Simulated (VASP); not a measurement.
## CdGeAs2: molecular dynamics

What do the atoms of CdGeAs2 do when heated? The start is a computed cell from the Materials Project.

Program: VASP 6.6.1. Level of theory: PBE with D3(BJ); plane waves and PAW (Cd, As, Ge). Results are calculated unless marked as measured.

## 1. The structure

It takes space group I-42d (No. 122, tetragonal). The conventional cell has a = 5.978 Å, b = 5.978 Å, c = 11.329 Å, α = 90.00°, β = 90.00°, γ = 90.00°. Nearest to Cd lie 4 As at 2.65 Å. Nearest to As lie 2 Ge at 2.45 Å and 2 Cd at 2.65 Å. Nearest to Ge lie 4 As at 2.45 Å. Farther neighbours are not listed.

As a file:

```xyz
8
Lattice="-2.9889 2.9889 5.6643 2.9889 -2.9889 5.6643 2.9889 2.9889 -5.6643" Properties=species:S:1:pos:R:3 pbc="T T T"
Cd    0.0000    0.0000    5.6643
Cd    2.9889    0.0000    2.8321
As    1.4944    1.3224   -1.4161
As    1.6665   -1.4944    7.0804
As    1.4944    1.6665    4.2482
As    1.3224    4.4833    1.4161
Ge    0.0000    2.9889    2.8321
Ge    0.0000    0.0000    0.0000
```

## 2. Relax the host

The later steps need the crystal at this functional's own lattice; a raised cutoff keeps the stress reliable while the cell changes.

Contents of INCAR:

```
SYSTEM = CdGeAs2
PREC = Accurate
ENCUT = 360
EDIFF = 1E-06
NELM = 120
ISMEAR = 0
SIGMA = 0.1
LREAL = .FALSE.
ALGO = Normal
GGA = PE
IVDW = 12
NBANDS = 34
LORBIT = 11
LWAVE = .FALSE.
LCHARG = .FALSE.
KPAR = 4
LASPH = .TRUE.
IBRION = 2
NSW = 40
ISIF = 3
EDIFFG = -0.02
POTIM = 0.4
```

Contents of POSCAR:

```
CdGeAs2
1.0
   -2.9888745628      2.9888745628      5.6642966801
    2.9888745628     -2.9888745628      5.6642966801
    2.9888745628      2.9888745628     -5.6642966801
Cd As Ge
2 4 2
Direct
    0.5000000000      0.5000000000      0.0000000000
    0.2500000000      0.7500000000      0.5000000000
    0.0962175700      0.1250000000      0.4712175700
    0.3750000000      0.9037824300      0.0287824300
    0.6537824300      0.6250000000      0.5287824300
    0.8750000000      0.3462175700      0.9712175700
    0.7500000000      0.2500000000      0.5000000000
    0.0000000000      0.0000000000      0.0000000000
```

Contents of KPOINTS:

```
Automatic mesh
0
Gamma
5 5 5
0 0 0
```

Potentials, in the order of the species: Cd, As and Ge (PBE family, release 64).

Run with:

```sh
$ mpirun -np 4 vasp_std
```

The log of the run:

```text
[banner, memory and clock lines left out]
running    4 mpi-ranks, on    1 nodes
 distrk:  each k-point on    1 cores,    4 groups
 distr:  one band on    1 cores,    1 groups

 POSCAR found type information on POSCAR CdAsGe
 POSCAR found :  3 types and       8 ions
 LDA part: xc-table for (Slater+PW92), standard interpolation
 POSCAR, INCAR and KPOINTS ok, starting setup
 FFT: planning ... GRIDC
 FFT: planning ... GRID_SOFT
 FFT: planning ... GRID
 WAVECAR not read
 entering main loop
       N       E                     dE             d eps       ncg     rms          rms(c)
DAV:   1     0.228543502068E+03    0.22854E+03   -0.18461E+04  1224   0.992E+02
DAV:   2    -0.167605768744E+02   -0.24530E+03   -0.23863E+03  1390   0.249E+02
DAV:   3    -0.305580852564E+02   -0.13798E+02   -0.13674E+02  1496   0.585E+01
DAV:   4    -0.307119075656E+02   -0.15382E+00   -0.15356E+00  1430   0.571E+00
DAV:   5    -0.307136470556E+02   -0.17395E-02   -0.17388E-02  1472   0.573E-01    0.862E+00
DAV:   6    -0.299236019843E+02    0.79005E+00   -0.16825E+00  1406   0.117E+01    0.668E+00
DAV:   7    -0.298422592802E+02    0.81343E-01   -0.77056E-01  1408   0.405E+00    0.258E+00
DAV:   8    -0.298403473698E+02    0.19119E-02   -0.90386E-02  1348   0.285E+00    0.528E-01
DAV:   9    -0.298407326219E+02   -0.38525E-03   -0.12921E-02  1384   0.125E+00    0.122E-01
DAV:  10    -0.298406890656E+02    0.43556E-04   -0.20874E-03  1404   0.451E-01    0.593E-02
DAV:  11    -0.298408716964E+02   -0.18263E-03   -0.72852E-04  1384   0.156E-01    0.310E-02
DAV:  12    -0.298408473600E+02    0.24336E-04   -0.18104E-04  1400   0.127E-01    0.181E-02
DAV:  13    -0.298408555137E+02   -0.81537E-05   -0.25128E-05  1352   0.424E-02    0.760E-03
DAV:  14    -0.298408534729E+02    0.20408E-05   -0.87263E-06  1466   0.319E-02    0.133E-03
DAV:  15    -0.298408535779E+02   -0.10499E-06   -0.17462E-06   866   0.587E-03
   1 F= -.32518830E+02 E0= -.32518520E+02  d E =-.325188E+02
 curvature:   0.00 expect dE= 0.000E+00 dE for cont linesearch  0.000E+00
 trial: gam= 0.00000 g(F)=  0.492E-02 g(S)=  0.151E-03 ort = 0.000E+00 (trialstep = 0.100E+01)
 search vector abs. value=  0.507E-02
 bond charge predicted
       N       E                     dE             d eps       ncg     rms          rms(c)
DAV:   1    -0.298471817561E+02   -0.63283E-02   -0.94296E-02  1242   0.145E+00    0.191E-01
DAV:   2    -0.298475136891E+02   -0.33193E-03   -0.67309E-03  1498   0.430E-01    0.470E-02
DAV:   3    -0.298474813052E+02    0.32384E-04   -0.17553E-04  1396   0.823E-02    0.282E-02
DAV:   4    -0.298474700431E+02    0.11262E-04   -0.27040E-05  1432   0.304E-02    0.102E-02
DAV:   5    -0.298474673400E+02    0.27031E-05   -0.37915E-06  1202   0.147E-02    0.345E-03
DAV:   6    -0.298474671622E+02    0.17775E-06   -0.56243E-07   690   0.563E-03
   2 F= -.32522867E+02 E0= -.32522575E+02  d E =-.403654E-02
 trial-energy change:   -0.004037  1 .order   -0.004048   -0.005068   -0.003029
 step:   2.6327(harm=  2.4855)  dis= 0.01813  next Energy=   -32.525289 (dE=-0.646E-02)
 bond charge predicted
       N       E                     dE             d eps       ncg     rms          rms(c)
DAV:   1    -0.298531091046E+02   -0.56418E-02   -0.25121E-01  1232   0.236E+00    0.313E-01
DAV:   2    -0.298540059504E+02   -0.89685E-03   -0.17954E-02  1484   0.701E-01    0.772E-02
DAV:   3    -0.298539236275E+02    0.82323E-04   -0.46545E-04  1382   0.134E-01    0.462E-02
DAV:   4    -0.298538985070E+02    0.25120E-04   -0.72429E-05  1422   0.495E-02    0.167E-02
DAV:   5    -0.298538937935E+02    0.47135E-05   -0.10310E-05  1406   0.240E-02    0.562E-03
DAV:   6    -0.298538935286E+02    0.26491E-06   -0.14119E-06   698   0.899E-03
   3 F= -.32525090E+02 E0= -.32524825E+02  d E =-.626028E-02
 curvature:  -1.23 expect dE=-0.700E-03 dE for cont linesearch -0.195E-04
 ZBRENT: interpolating
 opt :   2.4930  next Energy=   -32.525110 (dE=-0.628E-02)
 bond charge predicted
       N       E                     dE             d eps       ncg     rms          rms(c)
DAV:   1    -0.298535478766E+02    0.34592E-03   -0.18305E-03  1240   0.201E-01    0.265E-02
DAV:   2    -0.298535540133E+02   -0.61367E-05   -0.12943E-04  1492   0.603E-02    0.655E-03
DAV:   3    -0.298535538389E+02    0.17441E-06   -0.33475E-06  1152   0.116E-02
   4 F= -.32525110E+02 E0= -.32524843E+02  d E =-.627997E-02
 curvature:  -1.25 expect dE=-0.633E-03 dE for cont linesearch -0.476E-08
 trial: gam= 0.10086 g(F)=  0.711E-05 g(S)=  0.500E-03 ort =-0.439E-05 (trialstep = 0.130E+01)
 search vector abs. value=  0.557E-03
 bond charge predicted
       N       E                     dE             d eps       ncg     rms          rms(c)
DAV:   1    -0.298477908036E+02    0.57632E-02   -0.88811E-02  1382   0.246E+00    0.466E-01
DAV:   2    -0.298442675773E+02    0.35232E-02   -0.10587E-02  1320   0.114E+00    0.158E-01
DAV:   3    -0.298439168023E+02    0.35078E-03   -0.12081E-03  1328   0.233E-01    0.145E-01
DAV:   4    -0.298438652569E+02    0.51545E-04   -0.27129E-04  1400   0.128E-01    0.295E-02
DAV:   5    -0.298438504879E+02    0.14769E-04   -0.61380E-05  1326   0.818E-02    0.968E-03
DAV:   6    -0.298438502698E+02    0.21810E-06   -0.12574E-05  1388   0.219E-02    0.422E-03
DAV:   7    -0.298438507563E+02   -0.48650E-06   -0.14808E-06   860   0.841E-03
   5 F= -.32525340E+02 E0= -.32525076E+02  d E =-.229433E-03
 trial-energy change:   -0.000229  1 .order   -0.000222   -0.000657    0.000213
 step:   0.9924(harm=  0.9807)  dis= 0.00095  next Energy=   -32.525365 (dE=-0.254E-03)
 reached required accuracy - stopping structural energy minimisation
```

Run time: 2 min. Hardware: 4 MPI ranks of Intel Xeon Platinum 8259CL at 2.50GHz (Skylake/Cascade Lake), shared host; peak memory 1.5 GiB; 7.3 min of CPU time.

The logs omit lines about the potential files and the build; timing stands in the text.

Parts of OUTCAR (step 2):

```text
ion  position               nearest neighbor table
   1  0.500  0.500  0.000-   5 2.65   4 2.65   6 2.65   3 2.65
   2  0.250  0.750  0.500-   4 2.65   3 2.65   5 2.65   6 2.65
   3  0.096  0.125  0.471-   7 2.45   8 2.45   1 2.65   2 2.65
   4  0.375  0.904  0.029-   7 2.45   8 2.45   1 2.65   2 2.65
   5  0.654  0.625  0.529-   8 2.45   7 2.45   2 2.65   1 2.65
   6  0.875  0.346  0.971-   7 2.45   8 2.45   2 2.65   1 2.65
   7  0.750  0.250  0.500-   4 2.45   3 2.45   5 2.45   6 2.45
   8  0.000  0.000  0.000-   5 2.45   4 2.45   3 2.45   6 2.45

  LATTYP: Found a body centered tetragonal cell.
 ALAT       =     5.9777491256
 C/A-ratio  =     1.8951269319

 Subroutine GETGRP returns: Found  8 space group operations
 (whereof  4 operations were pure point group operations)

The static configuration has the point symmetry S_4 .
 The point group associated with its full space group is D_2d.

 Found     18 irreducible k-points:

   k-points           NKPTS =     18   k-points in BZ     NKDIM =     18   number of bands    NBANDS=     34

   dimension x,y,z NGX =    48 NGY =   48 NGZ =   48
   dimension x,y,z NGXF=    96 NGYF=   96 NGZF=   96

   ENCUT  =  360.0 eV  26.46 Ry    5.14 a.u.  10.93 10.93 10.93*2*pi/ulx,y,z

   NELECT =      52.0000    total number of electrons

 k-points in reciprocal lattice and weights: Automatic mesh
   0.00000000  0.00000000  0.00000000       0.008
   0.20000000 -0.00000000  0.00000000       0.064
   0.40000000 -0.00000000  0.00000000       0.064
   0.20000000  0.20000000  0.00000000       0.064
   0.40000000  0.20000000  0.00000000       0.128
  -0.40000000  0.20000000  0.00000000       0.128
  -0.20000000  0.20000000  0.00000000       0.032
   0.40000000  0.40000000  0.00000000       0.064
  -0.40000000  0.40000000  0.00000000       0.032
[...]
-0.40000000  0.40000000  0.40000000       0.032
  -0.40000000 -0.40000000  0.40000000       0.016

 Edisp (eV)   -2.67156

 average (electrostatic) potential at core
       1 -38.9032       2 -38.9032       3 -51.7036       4 -51.7036       5 -51.7036
       6 -51.7036       7 -34.2888       8 -34.2888

 E-fermi :   2.7124

 k-point     1 :       0.0000    0.0000    0.0000
  band No.  band energies     occupation
    ...
     22       0.5400      2.00000
     23       0.5400      2.00000
     24       2.4875      1.99853
     25       2.5677      1.95937
     26       2.5677      1.95937
     27       2.8001      0.21497
     28       4.0249      0.00000
     29       4.4007      0.00000
     30       5.6026      0.00000
     31       5.6026      0.00000
    ...

 k-point     2 :       0.2000   -0.0000    0.0000
  band No.  band energies     occupation
    ...
     22       0.5281      2.00000
     23       0.6207      2.00000
     24       1.0141      2.00000
     25       2.1308      2.00000
     26       2.5429      1.98348
     27       3.8946      0.00000
     28       4.6116      0.00000
     29       4.8960      0.00000
     30       5.2957      0.00000
     31       5.6108      0.00000
    ...

 k-point     3 :       0.4000   -0.0000    0.0000
  band No.  band energies     occupation
    ...
     22       0.0893      2.00000
     23       0.5138      2.00000
     24       1.3151      2.00000
     25       1.4442      2.00000
     26       2.1568      2.00000
     27       4.4055      0.00000
     28       4.6467      0.00000
     29       5.3514      0.00000
     30       5.9691      0.00000
     31       6.1718      0.00000
    ...

 Edisp (eV)   -2.68149

  Total       0.05185     0.05185     0.08338     0.00000     0.00000     0.00000
  in kB       0.41094     0.41094     0.66081     0.00000     0.00000     0.00000
  external pressure =        0.49 kB  Pullay stress =        0.00 kB

  energy-cutoff  :      360.00
  volume of cell :      202.17
      direct lattice vectors                 reciprocal lattice vectors
    -2.989558516  2.989558516  5.655044031     0.000000000  0.167248775  0.088416641
     2.989558516 -2.989558516  5.655044031     0.167248775  0.000000000  0.088416641
     2.989558516  2.989558516 -5.655044031     0.167248775  0.167248775  0.000000000

 POSITION                                       TOTAL-FORCE (eV/Angst)
 -----------------------------------------------------------------------------------
      0.00000      0.00000      5.65504        -0.000000      0.000000     -0.000000
      2.98956      0.00000      2.82752         0.000000      0.000000      0.000000
      1.49478      1.34110     -1.41376         0.000000     -0.001935      0.000000
      1.64846     -1.49478      7.06881         0.001935      0.000000      0.000000
      1.49478      1.64846      4.24128         0.000000      0.001935      0.000000
      1.34110      4.48434      1.41376        -0.001935      0.000000      0.000000
      0.00000      2.98956      2.82752         0.000000      0.000000      0.000000
      0.00000      0.00000     -0.00000         0.000000      0.000000      0.000000
 -----------------------------------------------------------------------------------
    total drift:                                0.000005      0.000005      0.000004

  FREE ENERGIE OF THE ION-ELECTRON SYSTEM (eV)
  ---------------------------------------------------
  free  energy   TOTEN  =       -32.5253395191 eV

  energy  without entropy=      -32.5248120975  energy(sigma->0) =      -32.52507581

 reached required accuracy - stopping structural energy minimisation

 total charge
# of ion       s       p       d       tot
------------------------------------------
    1        0.496   0.357   9.499  10.352
    2        0.496   0.357   9.499  10.352
    3        1.233   1.526   0.031   2.789
    4        1.233   1.526   0.031   2.789
    5        1.233   1.526   0.031   2.789
    6        1.233   1.526   0.031   2.789
    7        1.129   1.141   0.087   2.356
    8        1.129   1.141   0.087   2.356
--------------------------------------------------
tot          8.180   9.101  19.294  36.575

[... 3 further parts left out ...]
```

CONTCAR:

```
CdGeAs2
   1.00000000000000
    -2.9895585156956157    2.9895585156956157    5.6550440307501297
     2.9895585156956157   -2.9895585156956157    5.6550440307501297
     2.9895585156956157    2.9895585156956157   -5.6550440307501297
  Cd              As              Ge
     2     4     2
Direct
     0.5000000000000000    0.5000000000000000    0.0000000000000000
     0.2500000000000000    0.7500000000000000    0.5000000000000000
     0.0992967990432295    0.1250000000000000    0.4742967990432295
     0.3750000000000000    0.9007032009567706    0.0257032009567705
     0.6507032009567706    0.6250000000000000    0.5257032009567706
     0.8750000000000000    0.3492967990432295    0.9742967990432294
     0.7500000000000000    0.2500000000000000    0.5000000000000000
     0.0000000000000000    0.0000000000000000    0.0000000000000000
```

The gap is read on the k-mesh alone, so it is an upper bound where the band edges lie off the mesh. The data set Ge keeps the semicore shell frozen, which is cheaper and a little less accurate. The run keeps the 8 symmetry operations of its start, so it cannot find a distortion of lower symmetry.

Relaxation path:

```csv
step,energy less that of the first step (eV),largest force (eV/Å),pressure (GPa),volume (Å³)
1,0.0000,0.1785,0.05,202.41
2,-0.0040,0.1095,-0.03,202.58
3,-0.0063,0.0029,-0.15,202.87
4,-0.0063,0.0068,-0.15,202.84
5,-0.0065,0.0019,0.05,202.17
```

```csv
"conventional cell, symmetrised",before,after,change
a (Å),5.978,5.979,+0.0 %
b (Å),5.978,5.979,+0.0 %
c (Å),11.329,11.310,-0.2 %
volume (Å³/atom),25.30,25.27,-0.1 %
```

The atoms that moved most (Å, as changes of fractional coordinates times the final cell):

```csv
atom,dx,dy,dz,length
As3,0.000,0.018,0.000,0.018
As6,0.018,0.000,0.000,0.018
As4,-0.018,0.000,0.000,0.018
As5,0.000,-0.018,0.000,0.018
```

Final coordinates:

```xyz
8
Lattice="-2.9896 2.9896 5.6550 2.9896 -2.9896 5.6550 2.9896 2.9896 -5.6550" Properties=species:S:1:pos:R:3 pbc="T T T"
Cd    0.0000    0.0000    5.6550
Cd    2.9896    0.0000    2.8275
As    1.4948    1.3411   -1.4138
As    1.6485   -1.4948    7.0688
As    1.4948    1.6485    4.2413
As    1.3411    4.4843    1.4138
Ge    0.0000    2.9896    2.8275
Ge    0.0000    0.0000    0.0000
```

This step gave:

```yaml
electronic_cycles: 37
electrons: 52
free_energy_toten: -32.53 eV
energy_at_zero_smearing: -32.53 eV
fermi_energy: 2.712 eV
metallic: no
gap_on_the_k_mesh: 0.2324 eV
least_direct_gap_on_the_k_mesh: 0.2324 eV
```

The run ended after 5 ionic steps, 0.007 eV below its first step, once forces and stress met EDIFFG = -0.02.

[end of part 1 of 3]

[Lines on the potential files, build, host, timing and source positions are cut from VASP's logs without a mark.]

[Logs are printed without paths, hosts, clocks, repeated set-up lines and the standing remarks that a program may print on its own settings, such as how far it seeks lower states.]

[Hosts, paths, dates, database ids (printed as entryN), source tags and the programs' standing remarks are cut or masked in the printed files.]

[Runs that stopped without an error message from VASP are left out.]
